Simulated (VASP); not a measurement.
# Si (P-1) in VASP: single point with r2SCAN

Aim: the single point of Si with r2SCAN.

Everything below comes from runs of VASP 6.6.1. Logs are shortened: lines on timing, memory, paths and dates and some standing lists are left out, and cuts for length are marked.

### 1 The cell of the first run

The typed cell holds 16 atoms: a = 3.832 Å, b = 6.342 Å, c = 13.628 Å, α = 101.18°, β = 83.27°, γ = 90.00°.

### 2 Single point, r2SCAN

Input file POSCAR:

```
Si
1.0
    1.9159541803     -3.3185299852      0.0000000000
    0.0000000000      0.0000000000     -6.3418199159
   12.2941031886      5.2542285258      2.6426363590
Si
16
Direct
    0.1527500000      1.2841591216      0.8333333333
   -0.0347250000      0.9716341216      0.0833333333
    0.3611000000      1.0758091216      0.3333333333
   -0.2430750000      1.1799841216      0.5833333333
   -0.3819750000      0.8188841216      0.9166666667
    0.4305500000      0.5063591216      0.1666666667
   -0.1736250000      0.6105341216      0.4166666667
    0.2222000000      0.7147091216      0.6666666667
    0.1527500000      0.9103408784      0.8333333333
   -0.0347250000      0.5978158784      0.0833333333
    0.3611000000      0.7019908784      0.3333333333
   -0.2430750000      0.8061658784      0.5833333333
   -0.3819750000      0.4450658784      0.9166666667
    0.4305500000      0.1325408784      0.1666666667
   -0.1736250000      0.2367158784      0.4166666667
    0.2222000000      0.3408908784      0.6666666667
```

Input file INCAR.step1:

```
SYSTEM = Si
PREC = Accurate
ENCUT = 520
ISMEAR = 0
SIGMA = 0.05
LREAL = Auto
LASPH = .TRUE.
NELM = 100
NBANDS = 46
GGA = PE
ALGO = Normal
EDIFF = 1E-4
LWAVE = .TRUE.
LCHARG = .FALSE.
```

Input file INCAR.step2:

```
SYSTEM = Si
PREC = Accurate
ENCUT = 520
EDIFF = 1E-6
ISMEAR = 0
SIGMA = 0.05
LREAL = Auto
LASPH = .TRUE.
NELM = 100
ALGO = Normal
ISIF = 2
LWAVE = .FALSE.
LCHARG = .TRUE.
METAGGA = R2SCAN
LMIXTAU = .TRUE.
LELF = .TRUE.
LVHAR = .TRUE.
NBANDS = 46
ISTART = 1
```

Input file KPOINTS:

```
Automatic mesh
0
G
  7 4 2
  0 0 0
```

Potentials or basis: VASP PAW PBE potentials, release 64 (Si).

Command:

```console
cat potpaw_PBE.64/Si/POTCAR > POTCAR
cp INCAR.step1 INCAR
mpirun -np 1 vasp_std > vasp.out
cp INCAR.step2 INCAR
mpirun -np 1 vasp_std > vasp.out
```

OUTCAR:

```text
SYSTEM = Si
   PREC = Accurate
   ENCUT = 520
   EDIFF = 1E-6
   ISMEAR = 0
   LREAL = Auto
   LASPH = .TRUE.
   NELM = 100
   ISIF = 2
   METAGGA = R2SCAN
   ISTART = 1

 ion  position               nearest neighbor table
   1  0.153  0.284  0.833-  16 2.35  13 2.35  13 2.35   9 2.37
   2  0.965  0.972  0.083-  14 2.35  14 2.35  10 2.37   5 2.78
   3  0.361  0.076  0.333-  14 2.35  15 2.35  15 2.35  11 2.37
   4  0.757  0.180  0.583-  15 2.35  16 2.35  16 2.35  12 2.37
   5  0.618  0.819  0.917-   9 2.35   9 2.35  13 2.37   2 2.78
   6  0.431  0.506  0.167-  11 2.35  10 2.35  10 2.35  14 2.37
[... 8 lines left out ...]
  15  0.826  0.237  0.417-   4 2.35   3 2.35   3 2.35   7 2.37
  16  0.222  0.341  0.667-   1 2.35   4 2.35   4 2.35   8 2.37

  LATTYP: Found a triclinic cell.
 ALAT       =     3.8319083606
 B/A-ratio  =     2.5959651388
 C/A-ratio  =     3.5799220505
 COS(alpha) =     0.0027163624
 COS(beta)  =     0.1629365086
 COS(gamma) =     0.7704263706

  Lattice vectors:

 A1 = (   1.9159541803,  -3.3185299852,   0.0000000000)
 A2 = (   3.8319083606,  -6.6370599704,   6.3418199159)
 A3 = ( -10.3781490083,  -8.5727585110,  -2.6426363590)

Analysis of symmetry for initial positions (statically):
=====================================================================
 Subroutine PRICEL returns:
 Original cell was already a primitive cell.

 Routine SETGRP: Setting up the symmetry group for a
 triclinic supercell.

 Subroutine GETGRP returns: Found  2 space group operations
 (whereof  1 operations were pure point group operations)
 out of a pool of  2 trial point group operations.

The static configuration has the point symmetry C_1 .
 The point group associated with its full space group is S_2 .

Analysis of symmetry for dynamics (positions and initial velocities):
=====================================================================
 Subroutine PRICEL returns:
 Original cell was already a primitive cell.

 Routine SETGRP: Setting up the symmetry group for a
 triclinic supercell.

 Subroutine GETGRP returns: Found  2 space group operations
 (whereof  1 operations were pure point group operations)
 out of a pool of  2 trial point group operations.

The dynamic configuration has the point symmetry C_1 .
 The point group associated with its full space group is S_2 .

 Subroutine INISYM returns: Found  2 space group operations
 (whereof  1 operations are pure point group operations),
 and found     1 'primitive' translations

----------------------------------------------------------------------------------------

                                     Primitive cell

  volume of cell :     322.5780

  direct lattice vectors                    reciprocal lattice vectors
     1.915954180 -3.318529985  0.000000000     0.103297094 -0.241699639  0.000000000
     0.000000000  0.000000000 -6.341819916     0.027186193  0.015695956 -0.157683443
    12.294103189  5.254228526  2.642636359     0.065241644  0.037667281  0.000000000

  length of vectors
     3.831908361  6.341819916 13.628478181     0.262847875  0.160777860  0.075334561

  position of ions in fractional coordinates (direct lattice)
     0.152750000  0.284159122  0.833333333
     0.965275000  0.971634122  0.083333333
     0.361100000  0.075809122  0.333333333
     0.756925000  0.179984122  0.583333333
     0.618025000  0.818884122  0.916666667
     0.430550000  0.506359122  0.166666667
[... 8 lines left out ...]
     0.826375000  0.236715878  0.416666667
     0.222200000  0.340890878  0.666666667

  ion indices of the primitive-cell ions
   primitive index   ion index
                 1           1
                 2           2
                 3           3
                 4           4
                 5           5
                 6           6
[... 8 lines left out ...]
                15          15
                16          16

----------------------------------------------------------------------------------------

 KPOINTS: Automatic mesh

Automatic generation of k-mesh.
 Grid dimensions read from file:
 generate k-points for:    7    4    2

 Generating k-lattice:

  Cartesian coordinates                     Fractional coordinates (reciprocal lattice)
     0.014756728 -0.034528520  0.000000000     0.142857143  0.000000000  0.000000000
     0.006796548  0.003923989 -0.039420861    -0.000000000  0.250000000  0.000000000
     0.032620822  0.018833640  0.000000000     0.000000000  0.000000000  0.500000000

  Length of vectors
     0.037549696  0.040194465  0.037667281

  Shift w.r.t. Gamma in fractional coordinates (k-lattice)
     0.000000000  0.000000000  0.000000000

 Subroutine IBZKPT returns following result:
 ===========================================

 Found     30 irreducible k-points:

 Following reciprocal coordinates:
            Coordinates               Weight
  0.000000  0.000000  0.000000      1.000000
  0.142857  0.000000  0.000000      2.000000
  0.285714  0.000000  0.000000      2.000000
  0.428571  0.000000  0.000000      2.000000
  0.000000  0.250000  0.000000      2.000000
  0.142857  0.250000  0.000000      2.000000
[... 16 lines left out ...]
  0.428571  0.250000  0.500000      2.000000
 -0.428571  0.250000  0.500000      2.000000
 [... further k-points ...]
   k-points           NKPTS =     30   k-points in BZ     NKDIM =     30   number of bands    NBANDS=     46
   number of dos      NEDOS =    301   number of ions     NIONS =     16
   total plane-waves  NPLWV = 145152
   dimension x,y,z NGX =    28 NGY =   48 NGZ =  108
   dimension x,y,z NGXF=    56 NGYF=   96 NGZF=  216
   ions per type =              16
   NGX,Y,Z   is equivalent  to a cutoff of  12.15, 12.58, 13.17 a.u.
   NGXF,Y,Z  is equivalent  to a cutoff of  24.30, 25.17, 26.35 a.u.
 SYSTEM =  Si
   PREC   = accura    normal or accurate (medium, high low for compatibility)
   ISTART =      1    job   : 0-new  1-cont  2-samecut
   ICHARG =      0    charge: 1-file 2-atom 10-const
   ISPIN  =      1    spin polarized calculation?
   LNONCOLLINEAR =      F non collinear calculations
   LSORBIT =      F    spin-orbit coupling
   LASPH  =      T    aspherical Exc in radial PAW
   ENCUT  =  520.0 eV  38.22 Ry    6.18 a.u.   7.12 11.79 25.34*2*pi/ulx,y,z
   NELM   =    100;   NELMIN=  2; NELMDL=  0     # of ELM steps
   EDIFF  = 0.1E-05   stopping-criterion for ELM
   LREAL  =      T    real-space projection
   EDIFFG = 0.1E-04   stopping-criterion for IOM
   NSW    =      0    number of steps for IOM
   IBRION =     -1    ionic relax: 0-MD 1-quasi-New 2-CG
   NFREE  =      0    steps in history (QN), initial steepest desc. (CG)
   ISIF   =      2    stress and relaxation
   ISYM   =      2    0-nonsym 1-usesym 2-fastsym
   POTIM  = 0.5000    time-step for ionic-motion
   TEBEG  =    0.0;   TEEND  =   0.0 temperature during run
   PSTRESS=    0.0 pullay stress
   NELECT =      64.0000    total number of electrons
   NUPDOWN=      -1.0000    fix difference up-down
   EMIN   =  10.00;   EMAX   =-10.00  energy-range for DOS
   EFERMI =   0.00;   METHOD = LEGACY
   ISMEAR =     0;   SIGMA  =   0.05  broadening in eV -4-tet -1-fermi 0-gaus
   EFERMI_NEDOS =   21; number of points for ismear=-14 and -15
   IALGO  =     38    algorithm
   IMIX   =      4    mixing-type and parameters
     AMIX     =   0.40;   BMIX     =  1.00
     AMIX_MAG =   1.60;   BMIX_MAG =  1.00
  volume/ion in A,a.u.               =      20.16       136.05
  Fermi-wavevector in a.u.,A,eV,Ry     =   0.954824  1.804355 12.404275  0.911688
  Thomas-Fermi vector in A             =   2.083606
   LORBIT       =      0    0 simple, 1 ext, 2 COOP (PROOUT), +10 PAW based schemes
   METAGGA = R2SCAN    functional components
   LHFCALC =     F    Hartree Fock is set to
   AEXX    =    0.0000 exact exchange contribution
   IVDW    =     0    specifies the selected vdW correction
   LEPSILON=     F    determine dielectric tensor
   LRPA    =     F    only Hartree local field effects (RPA)
 non-spin polarized calculation
 Gauss-broadening in eV      SIGMA  =   0.05
  energy-cutoff  :      520.00
  volume of cell :      322.58
 maximum number of plane-waves:      8714
   NGX = 15   NGY = 23   NGZ = 51

 number of electron      64.0000000 magnetization

 Free energy of the ion-electron system (eV)
  ---------------------------------------------------
  ext. energy  EPLUGINS =         0.00000000
  ---------------------------------------------------
  free energy    TOTEN  =      -137.31518905 eV

  energy without entropy =     -137.31450817  energy(sigma->0) =     -137.31484861

 E-fermi :   5.7607     XC(G=0):  -9.8737

 val. band max:        5.7074365541   @ k =   0.4286   0.0000   0.5000
 cond. band min:       5.8168944475   @ k =   0.4286   0.5000   0.0000
 fundamental gap:      0.1094578934
 Fermi energy:         5.7607286536

 k-point     1 :       0.0000    0.0000    0.0000
  band No.  band energies     occupation
      1      -6.8370      2.00000
      2      -6.0938      2.00000
      3      -6.0809      2.00000
      4      -4.5500      2.00000
      5      -4.2707      2.00000
      6      -4.1427      2.00000
[... 36 lines left out ...]
     43       9.1342      0.00000
     44       9.1471      0.00000

 k-point     2 :       0.1429    0.0000    0.0000
  band No.  band energies     occupation
      1      -6.6442      2.00000
      2      -5.9846      2.00000
      3      -5.8174      2.00000
      4      -4.3733      2.00000
      5      -4.0910      2.00000
      6      -3.9321      2.00000
[... 36 lines left out ...]
     43       9.2466      0.00000
     44       9.3174      0.00000

 k-point     3 :       0.2857    0.0000    0.0000
  band No.  band energies     occupation
      1      -6.0779      2.00000
      2      -5.5246      2.00000
      3      -5.2026      2.00000
      4      -3.8686      2.00000
      5      -3.5505      2.00000
      6      -3.3329      2.00000
[... 976 lines left out ...]
     43       9.2922      0.00000
     44       9.5128      0.00000

 k-point    24 :      -0.4286    0.2500    0.5000
  band No.  band energies     occupation
      1      -4.9869      2.00000
      2      -4.6651      2.00000
      3      -4.2809      2.00000
      4      -3.7440      2.00000
      5      -3.4501      2.00000
      6      -3.2961      2.00000
[... 36 lines left out ...]
     43       8.9861      0.00000
     44       9.3812      0.00000

 [... further k-points ...]

 [bands above 44 left out]

------------------------ aborting loop because EDIFF is reached ----------------------------------------

  FORCE on cell =-STRESS in cart. coord.  units (eV):
  Direction    XX          YY          ZZ          XY          YZ          ZX
  --------------------------------------------------------------------------------------
  -------------------------------------------------------------------------------------
  Total       -5.1184742      1.4100298     -2.7629020      4.7451746     -1.0226328      1.8642782
  in kB      -25.4223878      7.0033223    -13.7227550     23.5682872     -5.0792028      9.2594789
  external PRESSURE =     -10.7139402 kB  Pullay stress =       0.0000000 kB

 VOLUME and BASIS-vectors are now :
 -----------------------------------------------------------------------------
  energy-cutoff  :      520.00
  volume of cell :      322.58
      direct lattice vectors                 reciprocal lattice vectors
     1.915954180 -3.318529985  0.000000000     0.103297094 -0.241699639  0.000000000
     0.000000000  0.000000000 -6.341819916     0.027186193  0.015695956 -0.157683443
    12.294103189  5.254228526  2.642636359     0.065241644  0.037667281  0.000000000

 POSITION                                       TOTAL-FORCE (eV/Angst)
 -----------------------------------------------------------------------------------
     10.53775      3.87162      0.40011         0.027443      0.186791      0.165408
      2.87393     -2.76544     -5.94171        -0.775513      0.568896      0.623729
      4.78989      0.55309      0.40011         0.029084      0.167206      0.096635
      8.62179      0.55309      0.40011         0.001474      0.040731      0.108387
     12.45370      2.76544     -2.77080         0.336352     -0.440158     -0.093796
      2.87393     -0.55309     -2.77080         0.016182      0.007895      0.094060
[... 8 lines left out ...]
      6.70584     -0.55309     -0.40011        -0.001474     -0.040731     -0.108387
      8.62179      2.76544     -0.40011        -0.029084     -0.167206     -0.096635
 -----------------------------------------------------------------------------------
    total drift:                                0.000233     -0.000275      0.000028

  FREE ENERGIE OF THE ION-ELECTRON SYSTEM (eV)
  ---------------------------------------------------
  free  energy   TOTEN  =      -137.3151890505 eV

  energy  without entropy=     -137.3145081722  energy(sigma->0) =     -137.31484861
```

Wall time 29 min (1 thread of Intel Xeon Platinum 8259CL at 2.50GHz (Skylake/Cascade Lake), shared host); peak memory 0.55 GiB.

What came out:

| Item | Value |
| --- | --- |
| Free energy | -137.3152 eV |
| Pressure | -1.1 GPa |
| Largest force | 1.146 eV/Å |
| Band gap on the k mesh | zero (band 32 reaches 6.30 eV, above the bottom of band 33 at 5.35 eV) |

Forces in eV/Å, atoms in the order of the input:
```
Si   0.027  0.187  0.165
Si  -0.776  0.569  0.624
Si   0.029  0.167  0.097
Si   0.001  0.041  0.108
Si   0.336 -0.440 -0.094
Si   0.016  0.008  0.094
Si   0.004 -0.026  0.054
Si  -0.049 -0.170  0.078
Si  -0.016 -0.008 -0.094
Si  -0.336  0.440  0.094
Si   0.049  0.170 -0.078
Si  -0.004  0.026 -0.054
Si   0.776 -0.569 -0.624
Si  -0.027 -0.187 -0.165
Si  -0.001 -0.041 -0.108
Si  -0.029 -0.167 -0.097
```

Levels at points of the mesh, in eV from the Fermi level:
| k point | band 29 | band 30 | band 31 | band 32 | band 33 | band 34 | band 35 | band 36 |
| --- | --- | --- | --- | --- | --- | --- | --- | --- |
| (0.00, 0.00, 0.00) | -0.70 | -0.32 | -0.17 | 0.07 | 0.66 | 1.00 | 1.43 | 1.85 |
| (0.00, 0.50, 0.00) | -1.07 | -0.97 | -0.95 | -0.42 | 1.01 | 1.21 | 1.53 | 1.59 |
| (0.00, 0.00, 0.50) | -0.36 | -0.30 | -0.17 | 0.54 | 0.84 | 1.24 | 1.36 | 1.82 |
| (0.00, 0.50, 0.50) | -1.23 | -0.99 | -0.89 | -0.36 | 1.00 | 1.21 | 1.54 | 1.66 |

Caveat: the PAW data sets were made with another functional, which shifts forces and pressure a little.
